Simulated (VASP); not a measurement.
# LiCd (Fd-3m) in VASP: further runs

LiCd is run at these levels: PBEsol; tasks: single point, relaxation of cell and atoms.

Everything below comes from runs of VASP 6.6.1. Logs are shortened: lines on timing, memory, paths and dates and some standing lists are left out, and cuts for length are marked.

**1. The cell of the first run**

Symmetry: Fd-3m, No. 227, cubic system. The conventional cell has a = 6.616 Å, b = 6.616 Å, c = 6.616 Å, α = 90.00°, β = 90.00°, γ = 90.00°. Li (site symmetry -43m) has 4 Li at 2.86 Å and 10 Cd at 2.86 to 3.31 Å within 3.8 Å. Cd (site symmetry -43m) has 10 Li at 2.86 to 3.31 Å and 4 Cd at 2.86 Å within 3.8 Å.

**2. Single point, PBEsol**

INCAR reads:

```
PREC = Accurate ; ENCUT = 520
EDIFF = 1E-7 ; ISMEAR = -1
SIGMA = 0.1 ; LREAL = False
LASPH = True ; NELM = 60
ALGO = Normal ; ISIF = 2
LWAVE = False ; LCHARG = False
GGA = PS ; NBANDS = 23
```

KPOINTS reads:

```
Automatic mesh
0
Gamma
  5 5 5
```

POSCAR reads:

```
LiCd
1.0
    0.0000000000      3.3080960291      3.3080960291
    3.3080960291      0.0000000000      3.3080960291
    3.3080960291      3.3080960291      0.0000000000
Li Cd
2 2
Direct
    0.2500000000      0.2500000000      0.2500000000
    0.0000000000      0.0000000000      0.0000000000
    0.7500000000      0.7500000000      0.7500000000
    0.5000000000      0.5000000000      0.5000000000
```

Potentials or basis: VASP PAW PBE potentials, release 64 (Li_sv, Cd).

Run with:

```sh
cat potpaw_PBE.64/Li_sv/POTCAR potpaw_PBE.64/Cd/POTCAR > POTCAR
mpirun -np 1 vasp_std > vasp.out
```

OUTCAR:

```text
PREC = Accurate
   ENCUT = 520
   EDIFF = 1E-7
   ISMEAR = -1
   LREAL = False
   LASPH = True
   NELM = 60
   ISIF = 2
   GGA = PS

 ion  position               nearest neighbor table
   1  0.250  0.250  0.250-   4 2.86   4 2.86   4 2.86   4 2.86
   2  0.000  0.000  0.000-   3 2.86   3 2.86   3 2.86   3 2.86
   3  0.750  0.750  0.750-   2 2.86   4 2.86   4 2.86   4 2.86   4 2.86   2 2.86   2 2.86   2 2.86

   4  0.500  0.500  0.500-   1 2.86   3 2.86   1 2.86   1 2.86   1 2.86   3 2.86   3 2.86   3 2.86

  LATTYP: Found a face centered cubic cell.
 ALAT       =     6.6161920582

  Lattice vectors:

 A1 = (   0.0000000000,   3.3080960291,   3.3080960291)
 A2 = (   3.3080960291,   0.0000000000,   3.3080960291)
 A3 = (   3.3080960291,   3.3080960291,   0.0000000000)

Analysis of symmetry for initial positions (statically):
=====================================================================
 Subroutine PRICEL returns:
 Original cell was already a primitive cell.

 Routine SETGRP: Setting up the symmetry group for a
 face centered cubic supercell.

 Subroutine GETGRP returns: Found 48 space group operations
 (whereof 24 operations were pure point group operations)
 out of a pool of 48 trial point group operations.

The static configuration has the point symmetry T_d .
 The point group associated with its full space group is O_h .

Analysis of symmetry for dynamics (positions and initial velocities):
=====================================================================
 Subroutine PRICEL returns:
 Original cell was already a primitive cell.

 Routine SETGRP: Setting up the symmetry group for a
 face centered cubic supercell.

 Subroutine GETGRP returns: Found 48 space group operations
 (whereof 24 operations were pure point group operations)
 out of a pool of 48 trial point group operations.

The dynamic configuration has the point symmetry T_d .
 The point group associated with its full space group is O_h .

 Subroutine INISYM returns: Found 48 space group operations
 (whereof 24 operations are pure point group operations),
 and found     1 'primitive' translations

----------------------------------------------------------------------------------------

                                     Primitive cell

  volume of cell :      72.4043

  direct lattice vectors                    reciprocal lattice vectors
     0.000000000  3.308096029  3.308096029    -0.151144343  0.151144343  0.151144343
     3.308096029  0.000000000  3.308096029     0.151144343 -0.151144343  0.151144343
     3.308096029  3.308096029  0.000000000     0.151144343  0.151144343 -0.151144343

  length of vectors
     4.678354270  4.678354270  4.678354270     0.261789681  0.261789681  0.261789681

  position of ions in fractional coordinates (direct lattice)
     0.250000000  0.250000000  0.250000000
     0.000000000  0.000000000  0.000000000
     0.750000000  0.750000000  0.750000000
     0.500000000  0.500000000  0.500000000

  ion indices of the primitive-cell ions
   primitive index   ion index
                 1           1
                 2           2
                 3           3
                 4           4

----------------------------------------------------------------------------------------

 KPOINTS: Automatic mesh

Automatic generation of k-mesh.
 Grid dimensions read from file:
 generate k-points for:    5    5    5

 Generating k-lattice:

  Cartesian coordinates                     Fractional coordinates (reciprocal lattice)
    -0.030228869  0.030228869  0.030228869     0.200000000  0.000000000  0.000000000
     0.030228869 -0.030228869  0.030228869     0.000000000  0.200000000  0.000000000
     0.030228869  0.030228869 -0.030228869     0.000000000  0.000000000  0.200000000

  Length of vectors
     0.052357936  0.052357936  0.052357936

  Shift w.r.t. Gamma in fractional coordinates (k-lattice)
     0.000000000  0.000000000  0.000000000

 Subroutine IBZKPT returns following result:
 ===========================================

 Found     10 irreducible k-points:

 Following reciprocal coordinates:
            Coordinates               Weight
  0.000000  0.000000  0.000000      1.000000
  0.200000  0.000000  0.000000      8.000000
  0.400000  0.000000  0.000000      8.000000
  0.200000  0.200000  0.000000      6.000000
  0.400000  0.200000  0.000000     24.000000
 -0.400000  0.200000  0.000000     24.000000
 -0.200000  0.200000  0.000000     12.000000
  0.400000  0.400000  0.000000      6.000000
 -0.400000  0.400000  0.000000     12.000000
 -0.400000  0.400000  0.200000     24.000000
   k-points           NKPTS =     10   k-points in BZ     NKDIM =     10   number of bands    NBANDS=     23
   number of dos      NEDOS =    301   number of ions     NIONS =      4
   total plane-waves  NPLWV =  46656
   dimension x,y,z NGX =    36 NGY =   36 NGZ =   36
   dimension x,y,z NGXF=    72 NGYF=   72 NGZF=   72
   ions per type =               2   2
   NGX,Y,Z   is equivalent  to a cutoff of  12.79, 12.79, 12.79 a.u.
   NGXF,Y,Z  is equivalent  to a cutoff of  25.59, 25.59, 25.59 a.u.
 SYSTEM =  unknown system
   PREC   = accura    normal or accurate (medium, high low for compatibility)
   ISTART =      0    job   : 0-new  1-cont  2-samecut
   ICHARG =      2    charge: 1-file 2-atom 10-const
   ISPIN  =      1    spin polarized calculation?
   LNONCOLLINEAR =      F non collinear calculations
   LSORBIT =      F    spin-orbit coupling
   LASPH  =      T    aspherical Exc in radial PAW
   ENCUT  =  520.0 eV  38.22 Ry    6.18 a.u.   8.70  8.70  8.70*2*pi/ulx,y,z
   NELM   =     60;   NELMIN=  2; NELMDL= -5     # of ELM steps
   EDIFF  = 0.1E-06   stopping-criterion for ELM
   LREAL  =      F    real-space projection
   EDIFFG = 0.1E-05   stopping-criterion for IOM
   NSW    =      0    number of steps for IOM
   IBRION =     -1    ionic relax: 0-MD 1-quasi-New 2-CG
   NFREE  =      0    steps in history (QN), initial steepest desc. (CG)
   ISIF   =      2    stress and relaxation
   ISYM   =      2    0-nonsym 1-usesym 2-fastsym
   POTIM  = 0.5000    time-step for ionic-motion
   TEBEG  =    0.0;   TEEND  =   0.0 temperature during run
   PSTRESS=    0.0 pullay stress
   NELECT =      30.0000    total number of electrons
   NUPDOWN=      -1.0000    fix difference up-down
   EMIN   =  10.00;   EMAX   =-10.00  energy-range for DOS
   EFERMI =   0.00;   METHOD = LEGACY
   ISMEAR =    -1;   SIGMA  =   0.10  broadening in eV -4-tet -1-fermi 0-gaus
   EFERMI_NEDOS =   21; number of points for ismear=-14 and -15
   IALGO  =     38    algorithm
   IMIX   =      4    mixing-type and parameters
     AMIX     =   0.40;   BMIX     =  1.00
     AMIX_MAG =   1.60;   BMIX_MAG =  1.00
  volume/ion in A,a.u.               =      18.10       122.15
  Fermi-wavevector in a.u.,A,eV,Ry     =   1.220470  2.306354 20.266521  1.489547
  Thomas-Fermi vector in A             =   2.355686
   LORBIT       =      0    0 simple, 1 ext, 2 COOP (PROOUT), +10 PAW based schemes
   GGA     = PS    functional components
   LHFCALC =     F    Hartree Fock is set to
   AEXX    =    0.0000 exact exchange contribution
   IVDW    =     0    specifies the selected vdW correction
   LEPSILON=     F    determine dielectric tensor
   LRPA    =     F    only Hartree local field effects (RPA)
 non-spin polarized calculation
  energy-cutoff  :      520.00
  volume of cell :       72.40
 maximum number of plane-waves:      1980
   NGX = 17   NGY = 17   NGZ = 17

 number of electron      30.0000024 magnetization

 Free energy of the ion-electron system (eV)
  ---------------------------------------------------
  ext. energy  EPLUGINS =         0.00000000
  ---------------------------------------------------
  free energy    TOTEN  =        -7.41868531 eV

  energy without entropy =       -7.36514422  energy(sigma->0) =       -7.39191477

 E-fermi :   2.1233     XC(G=0):  -9.8353

 val. band max:        2.0031449348   @ k =   0.2000   0.0000   0.0000
 cond. band min:       2.1715095216   @ k =   0.4000   0.2000   0.0000
 fundamental gap:      0.1683645868
 Fermi energy:         2.1233440283

 k-point     1 :       0.0000    0.0000    0.0000
  band No.  band energies     occupation
      1     -43.5502      2.00000
      2     -43.5234      2.00000
      3      -6.9400      2.00000
      4      -6.9400      2.00000
      5      -6.9400      2.00000
      6      -6.9010      2.00000
[... 15 lines left out ...]
     22       7.3711      0.00000
     23       7.3711      0.00000

 k-point     2 :       0.2000    0.0000    0.0000
  band No.  band energies     occupation
      1     -43.5484      2.00000
      2     -43.5252      2.00000
      3      -7.0074      2.00000
      4      -7.0074      2.00000
      5      -6.9259      2.00000
      6      -6.8010      2.00000
[... 15 lines left out ...]
     22       7.4968      0.00000
     23       9.1937      0.00000

 k-point     3 :       0.4000    0.0000    0.0000
  band No.  band energies     occupation
      1     -43.5444      2.00000
      2     -43.5291      2.00000
      3      -7.0015      2.00000
      4      -7.0015      2.00000
      5      -6.9147      2.00000
      6      -6.7909      2.00000
[... 15 lines left out ...]
     22      10.0267      0.00000
     23      11.2184      0.00000
[... 131 lines left out ...]
 k-point     9 :      -0.4000    0.4000    0.0000
  band No.  band energies     occupation
      1     -43.5380      2.00000
      2     -43.5354      2.00000
      3      -7.0923      2.00000
      4      -7.0156      2.00000
      5      -6.9014      2.00000
      6      -6.7306      2.00000
[... 15 lines left out ...]
     22      10.6483      0.00000
     23      12.3346      0.00000

 k-point    10 :      -0.4000    0.4000    0.2000
  band No.  band energies     occupation
      1     -43.5401      2.00000
      2     -43.5334      2.00000
      3      -7.0810      2.00000
      4      -7.0794      2.00000
      5      -6.8159      2.00000
      6      -6.6435      2.00000
[... 15 lines left out ...]
     22      11.1321      0.00000
     23      11.5893      0.00000

------------------------ aborting loop because EDIFF is reached ----------------------------------------

  FORCE on cell =-STRESS in cart. coord.  units (eV):
  Direction    XX          YY          ZZ          XY          YZ          ZX
  --------------------------------------------------------------------------------------
  -------------------------------------------------------------------------------------
  Total        0.0501179      0.0501179      0.0501179     -0.0000000     -0.0000000      0.0000000
  in kB        1.1090199      1.1090199      1.1090199     -0.0000000     -0.0000000      0.0000000
  external PRESSURE =       1.1090199 kB  Pullay stress =       0.0000000 kB

 VOLUME and BASIS-vectors are now :
 -----------------------------------------------------------------------------
  energy-cutoff  :      520.00
  volume of cell :       72.40
      direct lattice vectors                 reciprocal lattice vectors
     0.000000000  3.308096029  3.308096029    -0.151144343  0.151144343  0.151144343
     3.308096029  0.000000000  3.308096029     0.151144343 -0.151144343  0.151144343
     3.308096029  3.308096029  0.000000000     0.151144343  0.151144343 -0.151144343

 POSITION                                       TOTAL-FORCE (eV/Angst)
 -----------------------------------------------------------------------------------
      1.65405      1.65405      1.65405        -0.000000      0.000000      0.000000
      0.00000      0.00000      0.00000        -0.000000     -0.000000     -0.000000
      4.96214      4.96214      4.96214        -0.000000     -0.000000      0.000000
      3.30810      3.30810      3.30810         0.000000      0.000000     -0.000000
 -----------------------------------------------------------------------------------
    total drift:                                0.000000      0.000000      0.000000

  FREE ENERGIE OF THE ION-ELECTRON SYSTEM (eV)
  ---------------------------------------------------
  free  energy   TOTEN  =        -7.4186853111 eV

  energy  without entropy=       -7.3651442203  energy(sigma->0) =       -7.39191477
```

Run time: 16 s. Hardware: 1 thread of Intel Xeon Platinum 8488C (Sapphire Rapids), shared host; peak memory 0.2 GiB.

What came out:

```
Free energy            : -7.4187 eV
Band gap on the k mesh : zero (band 15 reaches 5.47 eV, above the bottom of band 16 at 1.36 eV)
```

Levels at points of the mesh, in eV from the Fermi level:
| k point | band 11 | band 12 | band 13 | band 14 | band 15 | band 16 | band 17 | band 18 |
| --- | --- | --- | --- | --- | --- | --- | --- | --- |
| (0.00, 0.00, 0.00) | -8.13 | -8.13 | -7.25 | 3.34 | 3.34 | 3.34 | 3.40 | 3.40 |

Caveat: the cutoff is under 1.25 times the usual one of these potentials, so pressure, stress and relaxed cells hold a basis-set (Pulay) error; the PAW data sets were made with another functional, which shifts forces and pressure a little.

**3. Relaxation of cell and atoms, PBEsol**

This run uses another cell than the first one, of 18.50 Å³/atom, 1.022 times its volume.

INCAR reads:

```
SYSTEM = LiCd
ALGO = Normal
EDIFF = 1E-6
EDIFFG = -0.03
ENCUT = 600
GGA = PS
IBRION = 2
ISIF = 3
ISMEAR = -1
LASPH = .TRUE.
LCHARG = .FALSE.
LREAL = .FALSE.
LWAVE = .FALSE.
NELM = 60
NSW = 80
PREC = Accurate
SIGMA = 0.1
```

KPOINTS reads:

```
k-points
0
G
  5 5 5
  0 0 0
```

POSCAR reads:

```
LiCd
1.0
    0.0000000000      3.3324203900      3.3324203900
    3.3324203900      0.0000000000      3.3324203900
    3.3324203900      3.3324203900      0.0000000000
Li Cd
2 2
Direct
    0.2500000008      0.2500000008      0.2500000008
    0.0000000000      0.0000000000      0.0000000000
    0.7500000008      0.7500000008      0.7500000008
    0.5000000000      0.5000000000      0.5000000000
```

Potentials or basis: VASP PAW PBE potentials, release 64 (Li_sv, Cd).

Run with:

```sh
cat potpaw_PBE.64/Li_sv/POTCAR potpaw_PBE.64/Cd/POTCAR > POTCAR
mpirun -np 1 vasp_std > vasp.out
```

It took 43 s on 1 thread of Intel Xeon Platinum 8488C (Sapphire Rapids), shared host; peak memory 0.25 GiB.

The run converged. Its results:

- Free energy: -7.4212 eV
- Relaxed volume: 18.11 Å³/atom
- Relaxed cell: a = 4.679 Å, b = 4.679 Å, c = 4.679 Å, α = 60.00°, β = 60.00°, γ = 60.00°
- Space group after relaxing (to 0.05 Å): Fd-3m (No. 227)
- Energy gained by relaxing: 1.1 meV/atom
- Ionic steps: 3
- Pressure after relaxing: -0.1 GPa
- Band gap on the k mesh: zero (band 15 reaches 5.47 eV, above the bottom of band 16 at 1.36 eV)

The path:
| step | energy change (eV) | largest force (eV/Å) | pressure (GPa) | volume (Å³) |
| --- | --- | --- | --- | --- |
| 1 | 0.0000 | 0.0000 | -0.86 | 74.01 |
| 2 | -0.0038 | 0.0000 | -0.29 | 72.96 |
| 3 | -0.0043 | 0.0000 | -0.07 | 72.43 |

Final structure:
```yaml
crystal:
  lattice:
    - [0.00000, 3.30845, 3.30845]
    - [3.30845, 0.00000, 3.30845]
    - [3.30845, 3.30845, 0.00000]
  atoms:
    - { symbol: Li, position: [0.25000, 0.25000, 0.25000] }
    - { symbol: Li, position: [0.00000, 0.00000, 0.00000] }
    - { symbol: Cd, position: [0.75000, 0.75000, 0.75000] }
    - { symbol: Cd, position: [0.50000, 0.50000, 0.50000] }
```

Levels at points of the mesh, in eV from the Fermi level:
```csv
k point,band 11,band 12,band 13,band 14,band 15,band 16,band 17,band 18
"(0.00, 0.00, 0.00)",-8.13,-8.13,-7.25,3.34,3.34,3.34,3.40,3.40
```

Caveat: the cutoff is under 1.25 times the usual one of these potentials, so pressure, stress and relaxed cells hold a basis-set (Pulay) error; the PAW data sets were made with another functional, which shifts forces and pressure a little.
